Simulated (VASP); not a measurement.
# CaCuP2O7 (P1) in VASP: a series of runs

CaCuP2O7 is run at these levels: PBEsol; tasks: single point.

Program: VASP 6.6.1. These are calculated values, not measurements. Logs are shortened: lines on timing, memory, paths and dates and some standing lists are left out, and cuts for length are marked.

### 1 The cell of the first run

The typed cell holds 22 atoms: a = 6.482 Å, b = 6.574 Å, c = 6.712 Å, α = 66.33°, β = 87.35°, γ = 82.55°.

### 2 Single point, PBEsol

Input file INCAR:

```
SYSTEM = CaCuP2O7
PREC     = Accurate       ! precision mode
ENCUT    = 520            ! plane-wave cutoff, eV
EDIFF    = 1E-6           ! SCF threshold, eV
ISMEAR   = -1             ! smearing method
SIGMA    = 0.05           ! smearing width, eV
LREAL    = Auto         
LASPH    = .True.         ! aspherical terms in the spheres
NELM     = 100            ! most SCF steps
ALGO     = Normal         ! electronic algorithm
ISIF     = 2              ! what is computed and relaxed
LWAVE    = .False.        ! write WAVECAR
LCHARG   = .False.        ! write CHGCAR
GGA      = PS             ! functional
NBANDS   = 90             ! bands
```

Input file KPOINTS:

```
Automatic mesh
0
Gamma
  2 2 2
  0 0 0
```

Input file POSCAR:

```
CaCuP2O7
1.0
    6.4821250000      0.0000000000      0.0000000000
    0.8522320000      6.5188260000      0.0000000000
    0.3101410000      2.6767790000      6.1471790000
Ca Cu P O
2 2 4 14
Direct
    0.8358883845      0.2947626376      0.1620580757
    0.1496402122      0.7325816801      0.8640711455
    0.6463344492      0.1221980253      0.7488150256
    0.3817016963      0.8796301444      0.2041424205
    0.1311541695      0.2386874652      0.7423242434
    0.8829109381      0.7791466053      0.2668053102
    0.6449713252      0.6168691117      0.6774326890
    0.3320127945      0.3656912585      0.3262960132
    0.7677844757      0.6028175615      0.4797322479
    0.1663005575      0.3892559023      0.5077776326
    0.9355790172      0.1483892534      0.7145066054
    0.0314937007      0.9096393256      0.2948018921
    0.5549189486      0.2636813986      0.4415033302
    0.4186631447      0.7212929521      0.5586627622
    0.3454527206      0.6232179246      0.1441474211
    0.6371947257      0.3616223946      0.8655352317
    0.9686223242      0.5988884703      0.2056390419
    0.1101080633      0.3873523839      0.8668691769
    0.6963336882      0.9407767854      0.1574055351
    0.2989522730      0.0343277511      0.8460628851
    0.2674146940      0.2207152384      0.2188808883
    0.7433072135      0.7215440834      0.7950150793
```

Potentials or basis: VASP PAW PBE potentials, release 64 (Ca_sv, Cu, P, O).

Command:

```bash
$ cat potpaw_PBE.64/Ca_sv/POTCAR potpaw_PBE.64/Cu/POTCAR potpaw_PBE.64/P/POTCAR potpaw_PBE.64/O/POTCAR > POTCAR
$ mpirun -np 1 vasp_std > vasp.out
```

OUTCAR:

```text
SYSTEM = CaCuP2O7
   PREC = Accurate
   ENCUT = 520
   EDIFF = 1E-6
   ISMEAR = -1
   LREAL = Auto
   LASPH = .True.
   NELM = 100
   ISIF = 2
   GGA = PS

 ion  position               nearest neighbor table
   1  0.836  0.295  0.162-  16 2.28  17 2.40  12 2.50  13 2.52  18 2.54
   2  0.150  0.733  0.864-  15 2.14  20 2.28  18 2.31  17 2.41
   3  0.646  0.122  0.749-  11 1.90  13 1.97  16 2.01
   4  0.382  0.880  0.204-  15 1.93  19 2.11  14 2.19  20 2.26  21 2.31  12 2.33
   5  0.131  0.239  0.742-  18 1.51  10 1.51  11 1.52  20 1.55   8 2.87
   6  0.883  0.779  0.267-  12 1.44  17 1.44  19 1.50   9 1.65
   7  0.645  0.617  0.677-  22 1.45   9 1.54  14 1.63  16 1.65
   8  0.332  0.366  0.326-  21 1.51  13 1.60  10 1.63  15 1.65   5 2.87
   9  0.768  0.603  0.480-   7 1.54   6 1.65
  10  0.166  0.389  0.508-   5 1.51   8 1.63
  11  0.936  0.148  0.715-   5 1.52   3 1.90
  12  0.031  0.910  0.295-   6 1.44   4 2.33   1 2.50
  13  0.555  0.264  0.442-   8 1.60   3 1.97   1 2.52
  14  0.419  0.721  0.559-   7 1.63   4 2.19
  15  0.345  0.623  0.144-   8 1.65   4 1.93   2 2.14
  16  0.637  0.362  0.866-   7 1.65   3 2.01   1 2.28
  17  0.969  0.599  0.206-   6 1.44   1 2.40   2 2.41
  18  0.110  0.387  0.867-   5 1.51   2 2.31   1 2.54
  19  0.696  0.941  0.157-   6 1.50   4 2.11
  20  0.299  0.034  0.846-   5 1.55   4 2.26   2 2.28
  21  0.267  0.221  0.219-   8 1.51   4 2.31
  22  0.743  0.722  0.795-   7 1.45

  LATTYP: Found a triclinic cell.
 ALAT       =    17.1543883003
 B/A-ratio  =     1.1013201765
 C/A-ratio  =     0.8194169188
 COS(alpha) =     0.0008149198
 COS(beta)  =     0.5284657296
 COS(gamma) =     0.8474680503

  Lattice vectors:

 A1 = (  -1.4725140000, -11.8723840000, -12.2943580000)
 A2 = (  -8.4967300000, -15.7144310000,  -6.1471790000)
 A3 = (   6.7140750000,   1.1652680000, -12.2943580000)

Analysis of symmetry for initial positions (statically):
=====================================================================
 Subroutine PRICEL returns:
 Original cell was already a primitive cell.

 Routine SETGRP: Setting up the symmetry group for a
 triclinic supercell.

 Subroutine GETGRP returns: Found  1 space group operations
 (whereof  1 operations were pure point group operations)
 out of a pool of  2 trial point group operations.

The static configuration has the point symmetry C_1 .

Analysis of symmetry for dynamics (positions and initial velocities):
=====================================================================
 Subroutine PRICEL returns:
 Original cell was already a primitive cell.

 Routine SETGRP: Setting up the symmetry group for a
 triclinic supercell.

 Subroutine GETGRP returns: Found  1 space group operations
 (whereof  1 operations were pure point group operations)
 out of a pool of  2 trial point group operations.

The dynamic configuration has the point symmetry C_1 .

 Subroutine INISYM returns: Found  1 space group operations
 (whereof  1 operations are pure point group operations),
 and found     1 'primitive' translations

----------------------------------------------------------------------------------------

                                     Primitive cell

  volume of cell :     259.7542

  direct lattice vectors                    reciprocal lattice vectors
     6.482125000  0.000000000  0.000000000     0.154270397 -0.020168381  0.000998950
     0.852232000  6.518826000  0.000000000     0.000000000  0.153401855 -0.066798586
     0.310141000  2.676779000  6.147179000     0.000000000  0.000000000  0.162676245

  length of vectors
     6.482125000  6.574297818  6.711865829     0.155586365  0.167314614  0.162676245

  position of ions in fractional coordinates (direct lattice)
     0.835888385  0.294762638  0.162058076
     0.149640212  0.732581680  0.864071145
     0.646334449  0.122198025  0.748815026
     0.381701696  0.879630144  0.204142420
     0.131154170  0.238687465  0.742324243
     0.882910938  0.779146605  0.266805310
[... 14 lines left out ...]
     0.267414694  0.220715238  0.218880888
[... 59 lines left out ...]
[... 77 lines left out ...]
     84       9.8744      0.00000
     85      10.0133      0.00000

 k-point     3 :       0.0000    0.5000    0.0000
  band No.  band energies     occupation
      1     -35.7896      2.00000
      2     -35.2975      2.00000
      3     -19.5807      2.00000
      4     -19.0614      2.00000
      5     -17.9472      2.00000
      6     -17.6215      2.00000
[... 77 lines left out ...]
     84       9.7954      0.00000
     85       9.8502      0.00000

 k-point     4 :       0.5000    0.5000   -0.0000
  band No.  band energies     occupation
      1     -35.7896      2.00000
      2     -35.2975      2.00000
      3     -19.5712      2.00000
      4     -19.0660      2.00000
      5     -17.9608      2.00000
      6     -17.5945      2.00000
[... 77 lines left out ...]
     84       9.7902      0.00000
     85       9.9420      0.00000

 k-point     5 :       0.0000    0.0000    0.5000
  band No.  band energies     occupation
      1     -35.7896      2.00000
      2     -35.2975      2.00000
      3     -19.5614      2.00000
      4     -19.0127      2.00000
      5     -17.9077      2.00000
      6     -17.5782      2.00000
[... 77 lines left out ...]
     84       9.9541      0.00000
     85      10.0529      0.00000

 k-point     6 :       0.5000    0.0000    0.5000
  band No.  band energies     occupation
      1     -35.7896      2.00000
      2     -35.2975      2.00000
      3     -19.5437      2.00000
      4     -19.0152      2.00000
      5     -17.9390      2.00000
      6     -17.6382      2.00000
[... 77 lines left out ...]
     84       9.9302      0.00000
     85      10.0656      0.00000

 k-point     7 :       0.0000    0.5000    0.5000
  band No.  band energies     occupation
      1     -35.7896      2.00000
      2     -35.2975      2.00000
      3     -19.5820      2.00000
      4     -19.0383      2.00000
      5     -17.9515      2.00000
      6     -17.6822      2.00000
[... 77 lines left out ...]
     84       9.9665      0.00000
     85      10.1402      0.00000

 k-point     8 :       0.5000    0.5000    0.5000
  band No.  band energies     occupation
      1     -35.7896      2.00000
      2     -35.2975      2.00000
      3     -19.5650      2.00000
      4     -19.0410      2.00000
      5     -17.9787      2.00000
      6     -17.7358      2.00000
[... 77 lines left out ...]
     84       9.8277      0.00000
     85      10.0875      0.00000
 [bands above 85 left out]

------------------------ aborting loop because EDIFF is reached ----------------------------------------

  FORCE on cell =-STRESS in cart. coord.  units (eV):
  Direction    XX          YY          ZZ          XY          YZ          ZX
  --------------------------------------------------------------------------------------
  -------------------------------------------------------------------------------------
  Total        5.5192666      5.4071172      4.9552557      3.7876589      7.0108224      0.0616917
  in kB       34.0431157     33.3513726     30.5642685     23.3624719     43.2431075      0.3805174
  external PRESSURE =      32.6529189 kB  Pullay stress =       0.0000000 kB

 VOLUME and BASIS-vectors are now :
 -----------------------------------------------------------------------------
  energy-cutoff  :      520.00
  volume of cell :      259.75
      direct lattice vectors                 reciprocal lattice vectors
     6.482125000  0.000000000  0.000000000     0.154270397 -0.020168381  0.000998950
     0.852232000  6.518826000  0.000000000     0.000000000  0.153401855 -0.066798586
     0.310141000  2.676779000  6.147179000     0.000000000  0.000000000  0.162676245

 POSITION                                       TOTAL-FORCE (eV/Angst)
 -----------------------------------------------------------------------------------
      5.71980      2.35530      0.99620         0.363224     -0.126975      0.106878
      1.86230      7.08850      5.31160        -0.919875     -0.849566     -1.602013
      4.52600      2.80100      4.60310        -0.543840      0.223005      0.722250
      3.28720      6.28060      1.25490         0.006820      1.099985      0.895214
      1.28380      3.54300      4.56320        -0.739831      0.767306      3.245562
      6.46990      5.79330      1.64010        -4.461505     -1.392708      2.057506
[... 14 lines left out ...]
      1.98940      2.02470      1.34550         0.206923      0.396653      0.925840
      5.67970      6.83170      4.88710         1.923812      3.803523      1.460988
 -----------------------------------------------------------------------------------
    total drift:                                0.001656      0.013616     -0.006155

  FREE ENERGIE OF THE ION-ELECTRON SYSTEM (eV)
  ---------------------------------------------------
  free  energy   TOTEN  =      -152.6963674946 eV

  energy  without entropy=     -152.5982432605  energy(sigma->0) =     -152.64730538
```

It took 17 min on 1 thread of Intel Xeon Platinum 8259CL at 2.50GHz (Skylake/Cascade Lake), shared host; peak memory 0.41 GiB.

Results:

```
Free energy            : -152.6964 eV
Pressure               : 3.3 GPa
Largest force          : 6.357 eV/Å
Band gap on the k mesh : zero (bands 73 and 74 overlap by 0.25 eV)
```

Forces in eV/Å, atoms in the order of the input:
```
Ca   0.363 -0.127  0.107
Ca  -0.920 -0.850 -1.602
Cu  -0.544  0.223  0.722
Cu   0.007  1.100  0.895
P   -0.740  0.767  3.246
P   -4.462 -1.393  2.058
P   -5.463 -3.110 -0.950
P    2.746  0.591 -0.681
O    1.458  0.231  0.571
O    3.196 -0.031 -3.055
O   -0.347 -1.958  0.750
O    3.783  3.165  0.957
O   -1.647  0.530 -1.204
O    1.772  0.092  1.942
O    0.916 -2.376  2.946
O   -0.295  1.278 -2.402
O    0.133 -3.706 -4.223
O   -0.965 -0.023 -0.463
O   -2.121  1.017 -1.614
O    0.998  0.378 -0.387
O    0.207  0.397  0.926
O    1.924  3.804  1.461
```

Stress tensor (GPa, compression positive):
```
3.40 2.34 0.04
2.34 3.34 4.32
0.04 4.32 3.06
```

Levels at points of the mesh, in eV from the Fermi level:
| k point | band 71 | band 72 | band 73 | band 74 | band 75 | band 76 |
| --- | --- | --- | --- | --- | --- | --- |
| (0.00, 0.00, 0.00) | -0.41 | -0.33 | -0.24 | -0.14 | 3.62 | 5.59 |
| (0.50, 0.00, 0.00) | -0.31 | -0.22 | -0.12 | 0.06 | 4.80 | 5.34 |
| (0.00, 0.50, 0.00) | -0.40 | -0.25 | -0.06 | 0.10 | 4.93 | 5.30 |
| (0.50, 0.50, 0.00) | -0.13 | -0.03 | 0.07 | 0.10 | 5.45 | 5.75 |
| (0.00, 0.00, 0.50) | -0.48 | -0.40 | -0.24 | -0.11 | 4.91 | 5.02 |
| (0.50, 0.00, 0.50) | -0.23 | -0.21 | -0.10 | 0.01 | 5.32 | 5.38 |
| (0.00, 0.50, 0.50) | -0.38 | -0.22 | -0.05 | 0.05 | 4.96 | 5.32 |
| (0.50, 0.50, 0.50) | -0.13 | -0.09 | 0.11 | 0.15 | 5.24 | 5.58 |

Caveat: the k points lie up to 0.53 Å⁻¹ apart; semilocal functionals underestimate gaps, and a narrow one can read as zero; the PAW data sets were made with another functional, which shifts forces and pressure a little; semilocal functionals often make such compounds metallic where correlation or magnetic order opens a gap, which also shifts bond lengths.

(Part 1 of 2 ends here.)
